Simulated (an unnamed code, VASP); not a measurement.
# VPt3 in two plane-wave programs

Aim: how closely do two programs agree when they are given the same cell, functional and k mesh?

Calculated with the unnamed code; plane waves, with VASP 6.6.1 beside it; relaxation of cell and atoms at r2SCAN.

### Step 1. The structure

It takes space group Pm-3m (No. 221, cubic). The conventional cell has a = 3.879 Å, b = 3.879 Å, c = 3.879 Å, α = 90.00°, β = 90.00°, γ = 90.00°. Nearest to V lie 12 Pt at 2.74 Å. Pt has 4 V at 2.74 Å and 8 Pt at 2.74 Å nearest. Farther neighbours are not listed.

Structure file:

```cif
data_structure
_symmetry_space_group_name_H-M 'P 1'
_symmetry_Int_Tables_number 1
_cell_length_a 3.8790
_cell_length_b 3.8790
_cell_length_c 3.8790
_cell_angle_alpha 90.000
_cell_angle_beta 90.000
_cell_angle_gamma 90.000
_cell_volume 58.37
loop_
_atom_site_label
_atom_site_type_symbol
_atom_site_fract_x
_atom_site_fract_y
_atom_site_fract_z
_atom_site_occupancy
V1 V 0.00000 0.00000 0.00000 1
Pt2 Pt 0.00000 0.50000 0.50000 1
Pt3 Pt 0.50000 0.00000 0.50000 1
Pt4 Pt 0.50000 0.50000 0.00000 1
```

### Step 2. VASP: relaxation of cell and atoms, r2SCAN

The relaxed volume is the usual yardstick between codes: its relative difference is about their pressure difference at one cell divided by the bulk modulus.

Lines of VASP's logs that name or quote its potential files are left out.

The input, INCAR:

```
SYSTEM = VPt3
PREC = Accurate
ENCUT = 520
EDIFF = 1E-06
NELM = 100
ISMEAR = -1
SIGMA = 0.05
LREAL = .FALSE.
ALGO = Normal
METAGGA = R2SCAN
LASPH = .TRUE.
NBANDS = 31
ISPIN = 2
MAGMOM = 2 0 0 0
LMAXMIX = 4
LORBIT = 11
LWAVE = .FALSE.
LCHARG = .FALSE.
KPAR = 2
IBRION = 2
NSW = 60
ISIF = 3
EDIFFG = -0.01
```

The input, POSCAR:

```
VPt3
1.0
    3.8790000000      0.0000000000      0.0000000000
    0.0000000000      3.8790000000      0.0000000000
    0.0000000000      0.0000000000      3.8790000000
V Pt
1 3
Direct
    0.0000000000      0.0000000000      0.0000000000
    0.0000000000      0.5000000000      0.5000000000
    0.5000000000      0.0000000000      0.5000000000
    0.5000000000      0.5000000000      0.0000000000
```

The input, KPOINTS:

```
Automatic mesh
0
Gamma
6 6 6
0 0 0
```

PAW data sets: V_sv and Pt (PBE family, release 64).

Command:

```console
> mpirun -np 2 vasp_std
```

Numbers of over 12 decimals in the logs are rounded to 6 here.

The program printed:

```text
[banner, memory and clock lines left out]
running    2 mpi-ranks, on    1 nodes
 distrk:  each k-point on    1 cores,    2 groups
 distr:  one band on    1 cores,    1 groups

 POSCAR found type information on POSCAR V Pt
 POSCAR found :  2 types and       4 ions
|                                                                             |
|               ----> ADVICE to this user running VASP <----                  |
|                                                                             |
|     You enforced a specific xc type in the INCAR file but a different       |
|     [... a line on the potential file left out ...]
|     I HOPE YOU KNOW WHAT YOU ARE DOING!                                     |
|                                                                             |

 LDA part: xc-table for (None), standard interpolation
 POSCAR, INCAR and KPOINTS ok, starting setup
 FFT: planning ... GRIDC
 FFT: planning ... GRID_SOFT
 FFT: planning ... GRID
 WAVECAR not read
 entering main loop
       N       E                     dE             d eps       ncg     rms          rms(c)
DAV:   1     0.213129750344E+03    0.21313E+03   -0.22293E+04  2480   0.146E+03
DAV:   2    -0.173195897312E+03   -0.38633E+03   -0.36754E+03  2641   0.390E+02
DAV:   3    -0.185207428582E+03   -0.12012E+02   -0.11735E+02  2844   0.742E+01
DAV:   4    -0.185332690705E+03   -0.12526E+00   -0.12518E+00  2774   0.747E+00
DAV:   5    -0.185334922936E+03   -0.22322E-02   -0.22321E-02  2865   0.108E+00    0.303E+01
DAV:   6    -0.174183494598E+03    0.11151E+02   -0.33480E+01  2501   0.424E+01    0.240E+01
DAV:   7    -0.172537432504E+03    0.16461E+01   -0.43091E+01  2761   0.506E+01    0.172E+01
DAV:   8    -0.170699857422E+03    0.18376E+01   -0.22929E+00  2594   0.925E+00    0.783E+00
DAV:   9    -0.170609102063E+03    0.90755E-01   -0.15501E+00  2617   0.645E+00    0.387E+00
DAV:  10    -0.170690325298E+03   -0.81223E-01   -0.13888E-01  2634   0.237E+00    0.313E+00
DAV:  11    -0.170699877449E+03   -0.95522E-02   -0.25650E-01  2696   0.275E+00    0.135E+00
DAV:  12    -0.170713419268E+03   -0.13542E-01   -0.26597E-02  2634   0.118E+00    0.171E+00
DAV:  13    -0.170723627114E+03   -0.10208E-01   -0.25273E-02  2600   0.893E-01    0.123E+00
DAV:  14    -0.170729760005E+03   -0.61329E-02   -0.14659E-02  2630   0.597E-01    0.839E-01
DAV:  15    -0.170731999190E+03   -0.22392E-02   -0.25012E-02  2662   0.819E-01    0.221E-01
DAV:  16    -0.170732554092E+03   -0.55490E-03   -0.10777E-03  2594   0.256E-01    0.662E-02
DAV:  17    -0.170732637972E+03   -0.83880E-04   -0.21887E-04  2829   0.807E-02    0.505E-02
DAV:  18    -0.170732686896E+03   -0.48924E-04   -0.41697E-04  2624   0.104E-01    0.265E-02
DAV:  19    -0.170732697620E+03   -0.10724E-04   -0.18436E-05  2607   0.341E-02    0.122E-02
DAV:  20    -0.170732700167E+03   -0.25465E-05   -0.61770E-06  2364   0.155E-02    0.588E-03
DAV:  21    -0.170732699686E+03    0.48069E-06   -0.56210E-07  1340   0.583E-03
   1 F= -.17073270E+03 E0= -.17071517E+03  d E =-.170733E+03  mag=     1.3965
 curvature:   0.00 expect dE= 0.000E+00 dE for cont linesearch  0.000E+00
 trial: gam= 0.00000 g(F)=  0.000E+00 g(S)=  0.107E+00 ort = 0.000E+00 (trialstep = 0.100E+01)
 search vector abs. value=  0.107E+00
 bond charge predicted
       N       E                     dE             d eps       ncg     rms          rms(c)
DAV:   1    -0.172579468968E+03   -0.18468E+01   -0.38034E+01  2487   0.527E+01    0.116E+01
DAV:   2    -0.171621364990E+03    0.95810E+00   -0.10093E+01  2502   0.270E+01    0.116E+01
DAV:   3    -0.170787442300E+03    0.83392E+00   -0.58233E+00  2564   0.136E+01    0.626E+00
DAV:   4    -0.170681671579E+03    0.10577E+00   -0.91921E-01  2572   0.721E+00    0.213E+00
DAV:   5    -0.170666645798E+03    0.15026E-01   -0.15247E-01  2550   0.225E+00    0.164E+00
DAV:   6    -0.170668505191E+03   -0.18594E-02   -0.15899E-02  2522   0.817E-01    0.735E-01
DAV:   7    -0.170666694092E+03    0.18111E-02   -0.86121E-03  2603   0.635E-01    0.153E-01
DAV:   8    -0.170667200638E+03   -0.50655E-03   -0.57448E-04  2599   0.161E-01    0.691E-02
DAV:   9    -0.170667335412E+03   -0.13477E-03   -0.63553E-05  2599   0.512E-02    0.337E-02
DAV:  10    -0.170667378170E+03   -0.42757E-04   -0.27612E-05  2599   0.276E-02    0.214E-02
DAV:  11    -0.170667390305E+03   -0.12136E-04   -0.10534E-05  2542   0.195E-02    0.605E-03
DAV:  12    -0.170667391972E+03   -0.16669E-05   -0.15214E-06  1406   0.734E-03    0.206E-03
DAV:  13    -0.170667390518E+03    0.14538E-05   -0.21178E-07  1261   0.379E-03    0.956E-04
DAV:  14    -0.170667390512E+03    0.64529E-08   -0.25774E-08  1247   0.127E-03
   2 F= -.17066739E+03 E0= -.17065178E+03  d E =0.653092E-01  mag=     1.4707
 trial-energy change:    0.065309  1 .order    0.060530   -0.107049    0.228109
 step:   0.3014(harm=  0.3194)  dis= 0.00000  next Energy=  -170.748700 (dE=-0.160E-01)
 bond charge predicted
       N       E                     dE             d eps       ncg     rms          rms(c)
DAV:   1    -0.171652724898E+03   -0.98533E+00   -0.18025E+01  2494   0.355E+01    0.830E+00
DAV:   2    -0.170934532035E+03    0.71819E+00   -0.28413E+00  2494   0.146E+01    0.581E+00
DAV:   3    -0.170993311498E+03   -0.58779E-01   -0.32565E+00  2625   0.113E+01    0.604E+00
DAV:   4    -0.170738294365E+03    0.25502E+00   -0.72072E-01  2537   0.566E+00    0.103E+00
DAV:   5    -0.170746832196E+03   -0.85378E-02   -0.17426E-02  2543   0.823E-01    0.629E-01
DAV:   6    -0.170747840917E+03   -0.10087E-02   -0.34453E-03  2592   0.372E-01    0.169E-01
DAV:   7    -0.170748190907E+03   -0.34999E-03   -0.89704E-04  2587   0.215E-01    0.102E-01
DAV:   8    -0.170748267164E+03   -0.76257E-04   -0.85578E-05  2565   0.720E-02    0.396E-02
DAV:   9    -0.170748276479E+03   -0.93147E-05   -0.29638E-05  2635   0.371E-02    0.138E-02
DAV:  10    -0.170748272639E+03    0.38401E-05   -0.38274E-06  2377   0.132E-02    0.707E-03
DAV:  11    -0.170748270136E+03    0.25022E-05   -0.10705E-06  1364   0.798E-03    0.229E-03
DAV:  12    -0.170748269341E+03    0.79499E-06   -0.23350E-07  1268   0.364E-03
   3 F= -.17074827E+03 E0= -.17073061E+03  d E =-.155697E-01  mag=     1.4284
 curvature:  -0.16 expect dE=-0.157E-05 dE for cont linesearch -0.157E-05
 trial: gam= 0.00000 g(F)=  0.399E-66 g(S)=  0.987E-05 ort =-0.103E-02 (trialstep = 0.860E+00)
 search vector abs. value=  0.987E-05
 reached required accuracy - stopping structural energy minimisation
```

Parts of OUTCAR (step 2):

```text
ion  position               nearest neighbor table
   1  0.000  0.000  0.000-   2 2.74   3 2.74   4 2.74   2 2.74   3 2.74   2 2.74   4 2.74   2 2.74
                             3 2.74   4 2.74   3 2.74   4 2.74
   2  0.000  0.500  0.500-   1 2.74   3 2.74   4 2.74   1 2.74   4 2.74   1 2.74   3 2.74   1 2.74
                             3 2.74   4 2.74   4 2.74   3 2.74
   3  0.500  0.000  0.500-   1 2.74   2 2.74   4 2.74   1 2.74   4 2.74   2 2.74   4 2.74   4 2.74
                             1 2.74   2 2.74   1 2.74   2 2.74
   4  0.500  0.500  0.000-   1 2.74   2 2.74   3 2.74   2 2.74   3 2.74   1 2.74   3 2.74   3 2.74
                             1 2.74   2 2.74   2 2.74   1 2.74

  LATTYP: Found a simple cubic cell.
 ALAT       =     3.8790000000

 Subroutine GETGRP returns: Found 48 space group operations
 (whereof 48 operations were pure point group operations)

The static configuration has the point symmetry O_h .

 Found     20 irreducible k-points:

   k-points           NKPTS =     20   k-points in BZ     NKDIM =     20   number of bands    NBANDS=     31

   dimension x,y,z NGX =    30 NGY =   30 NGZ =   30
   dimension x,y,z NGXF=    60 NGYF=   60 NGZF=   60

   ENCUT  =  520.0 eV  38.22 Ry    6.18 a.u.   7.21  7.21  7.21*2*pi/ulx,y,z

   NELECT =      43.0000    total number of electrons

 k-points in reciprocal lattice and weights: Automatic mesh
   0.00000000  0.00000000  0.00000000       0.005
   0.16666667  0.00000000  0.00000000       0.028
   0.33333333  0.00000000  0.00000000       0.028
   0.50000000  0.00000000  0.00000000       0.014
   0.16666667  0.16666667  0.00000000       0.056
   0.33333333  0.16666667  0.00000000       0.111
   0.50000000  0.16666667  0.00000000       0.056
   0.33333333  0.33333333  0.00000000       0.056
   0.50000000  0.33333333  0.00000000       0.056
[...]
0.50000000  0.50000000  0.33333333       0.028
   0.50000000  0.50000000  0.50000000       0.005

 average (electrostatic) potential at core
       1 -74.7045       2 -68.7426       3 -68.7426       4 -68.7426

 E-fermi :  10.9164

 spin component 1
 k-point     1 :       0.0000    0.0000    0.0000
  band No.  band energies     occupation
    ...
     13       7.6034      1.00000
     14       7.6034      1.00000
     15       9.4044      1.00000
     16       9.4044      1.00000
     17      10.7518      0.96411
     18      11.3329      0.00024
     19      11.3329      0.00024
     20      11.3948      0.00007
     21      11.3948      0.00007
     22      11.3948      0.00007
    ...

 k-point     2 :       0.1667    0.0000    0.0000
  band No.  band energies     occupation
    ...
     15       9.1066      1.00000
     16       9.4730      1.00000
     17      10.0211      1.00000
     18      10.0212      1.00000
     19      10.3997      0.99997
     20      10.9358      0.40420
     21      11.1858      0.00455
     22      11.3719      0.00011
     23      11.3957      0.00007
     24      11.7941      0.00000
    ...

 k-point     3 :       0.3333    0.0000    0.0000
  band No.  band energies     occupation
    ...
     18       8.8634      1.00000
     19       9.3192      1.00000
     20       9.7522      1.00000
     21      10.5340      0.99952
     22      10.9130      0.51662
     23      10.9747      0.23755
     24      10.9747      0.23752
     25      11.3976      0.00007
     26      12.5123      0.00000
     27      17.0930      0.00000
    ...

 k-point     4 :       0.5000    0.0000    0.0000
  band No.  band energies     occupation
    ...
     20       9.8380      1.00000
     21      10.2135      1.00000
     22      10.5160      0.99967
     23      10.5160      0.99967
     24      10.7543      0.96233
     25      11.3986      0.00006
     26      12.5105      0.00000
     27      18.5577      0.00000
     28      19.0829      0.00000
     29      19.0829      0.00000
    ...

 k-point     5 :       0.1667    0.1667    0.0000
  band No.  band energies     occupation
    ...
     16       9.0279      1.00000
     17       9.3239      1.00000
     18       9.4466      1.00000
     19      10.1701      1.00000
     20      10.3789      0.99998
     21      10.9416      0.37650
     22      10.9502      0.33697
     23      10.9694      0.25728
     24      11.8172      0.00000
     25      12.1963      0.00000
    ...

 k-point     6 :       0.3333    0.1667    0.0000
  band No.  band energies     occupation
    ...
     19       9.4746      1.00000
     20       9.7129      1.00000
     21      10.4779      0.99984
     22      10.5887      0.99858
     23      10.6724      0.99245
     24      11.3086      0.00039
     25      11.8738      0.00000
     26      12.1079      0.00000
     27      15.2303      0.00000
     28      17.8751      0.00000
    ...

  Total       -0.0165140     -0.0165140     -0.0165140     -0.0000000     -0.0000000      0.0000000
  in kB       -0.4449216     -0.4449216     -0.4449216     -0.0000000     -0.0000000      0.0000000
  external PRESSURE =      -0.4449216 kB  Pullay stress =       0.0000000 kB

  energy-cutoff  :      520.00
  volume of cell :       59.47
      direct lattice vectors                 reciprocal lattice vectors
     3.903252452  0.000000000  0.000000000     0.256196598 -0.000000000  0.000000000
     0.000000000  3.903252452  0.000000000    -0.000000000  0.256196598  0.000000000
    -0.000000000 -0.000000000  3.903252452    -0.000000000 -0.000000000  0.256196598

 POSITION                                       TOTAL-FORCE (eV/Angst)
 -----------------------------------------------------------------------------------
      0.00000      0.00000      0.00000        -0.000000      0.000000      0.000000
     -0.00000      1.95163      1.95163         0.000000     -0.000000      0.000000
      1.95163     -0.00000      1.95163        -0.000000     -0.000000      0.000000
      1.95163      1.95163      0.00000         0.000000      0.000000      0.000000
 -----------------------------------------------------------------------------------
    total drift:                                0.000000      0.000000     -0.000000

  FREE ENERGIE OF THE ION-ELECTRON SYSTEM (eV)
  ---------------------------------------------------
  free  energy   TOTEN  =      -170.7482693413 eV

  energy  without entropy=     -170.7129473376  energy(sigma->0) =     -170.73060834

 reached required accuracy - stopping structural energy minimisation

 total charge
# of ion       s       p       d       tot
------------------------------------------
    1        2.243   6.174   2.917  11.334
    2        0.692   0.653   8.051   9.396
    3        0.692   0.653   8.051   9.396
    4        0.692   0.653   8.051   9.396
--------------------------------------------------
tot          4.320   8.133  27.070  39.523

 magnetization (x)
# of ion       s       p       d       tot
------------------------------------------
    1        0.024   0.023   1.708   1.755
    2       -0.012   0.001  -0.145  -0.156
    3       -0.012   0.001  -0.145  -0.156
    4       -0.012   0.001  -0.145  -0.156
--------------------------------------------------
tot         -0.011   0.026   1.272   1.287

[... 6 further parts left out ...]
```

CONTCAR:

```
VPt3
   1.00000000000000
     3.9032524517464053    0.0000000000000000    0.0000000000000000
     0.0000000000000000    3.9032524517464053    0.0000000000000000
    -0.0000000000000000   -0.0000000000000000    3.9032524517464053
  V               Pt
     1     3
Direct
     0.0000000000000000    0.0000000000000000    0.0000000000000000
     0.0000000000000000    0.5000000000000000    0.5000000000000000
     0.5000000000000000    0.0000000000000000    0.5000000000000000
     0.5000000000000000    0.5000000000000000    0.0000000000000000
```

The cell holds one magnetic atom, so no antiferromagnetic order fits into it. SCAN-type functionals tend to overstate the moments of itinerant magnets.

[end of part 1 of 2]

[Lines on the potential files, build, host, timing and source positions are cut from VASP's logs without a mark.]

[Logs are printed without paths, hosts, clocks, repeated set-up lines and the standing remarks that a program may print on its own settings, such as how far it seeks lower states.]

[Hosts, paths, dates, database ids (printed as entryN), source tags and the programs' standing remarks are cut or masked in the printed files.]
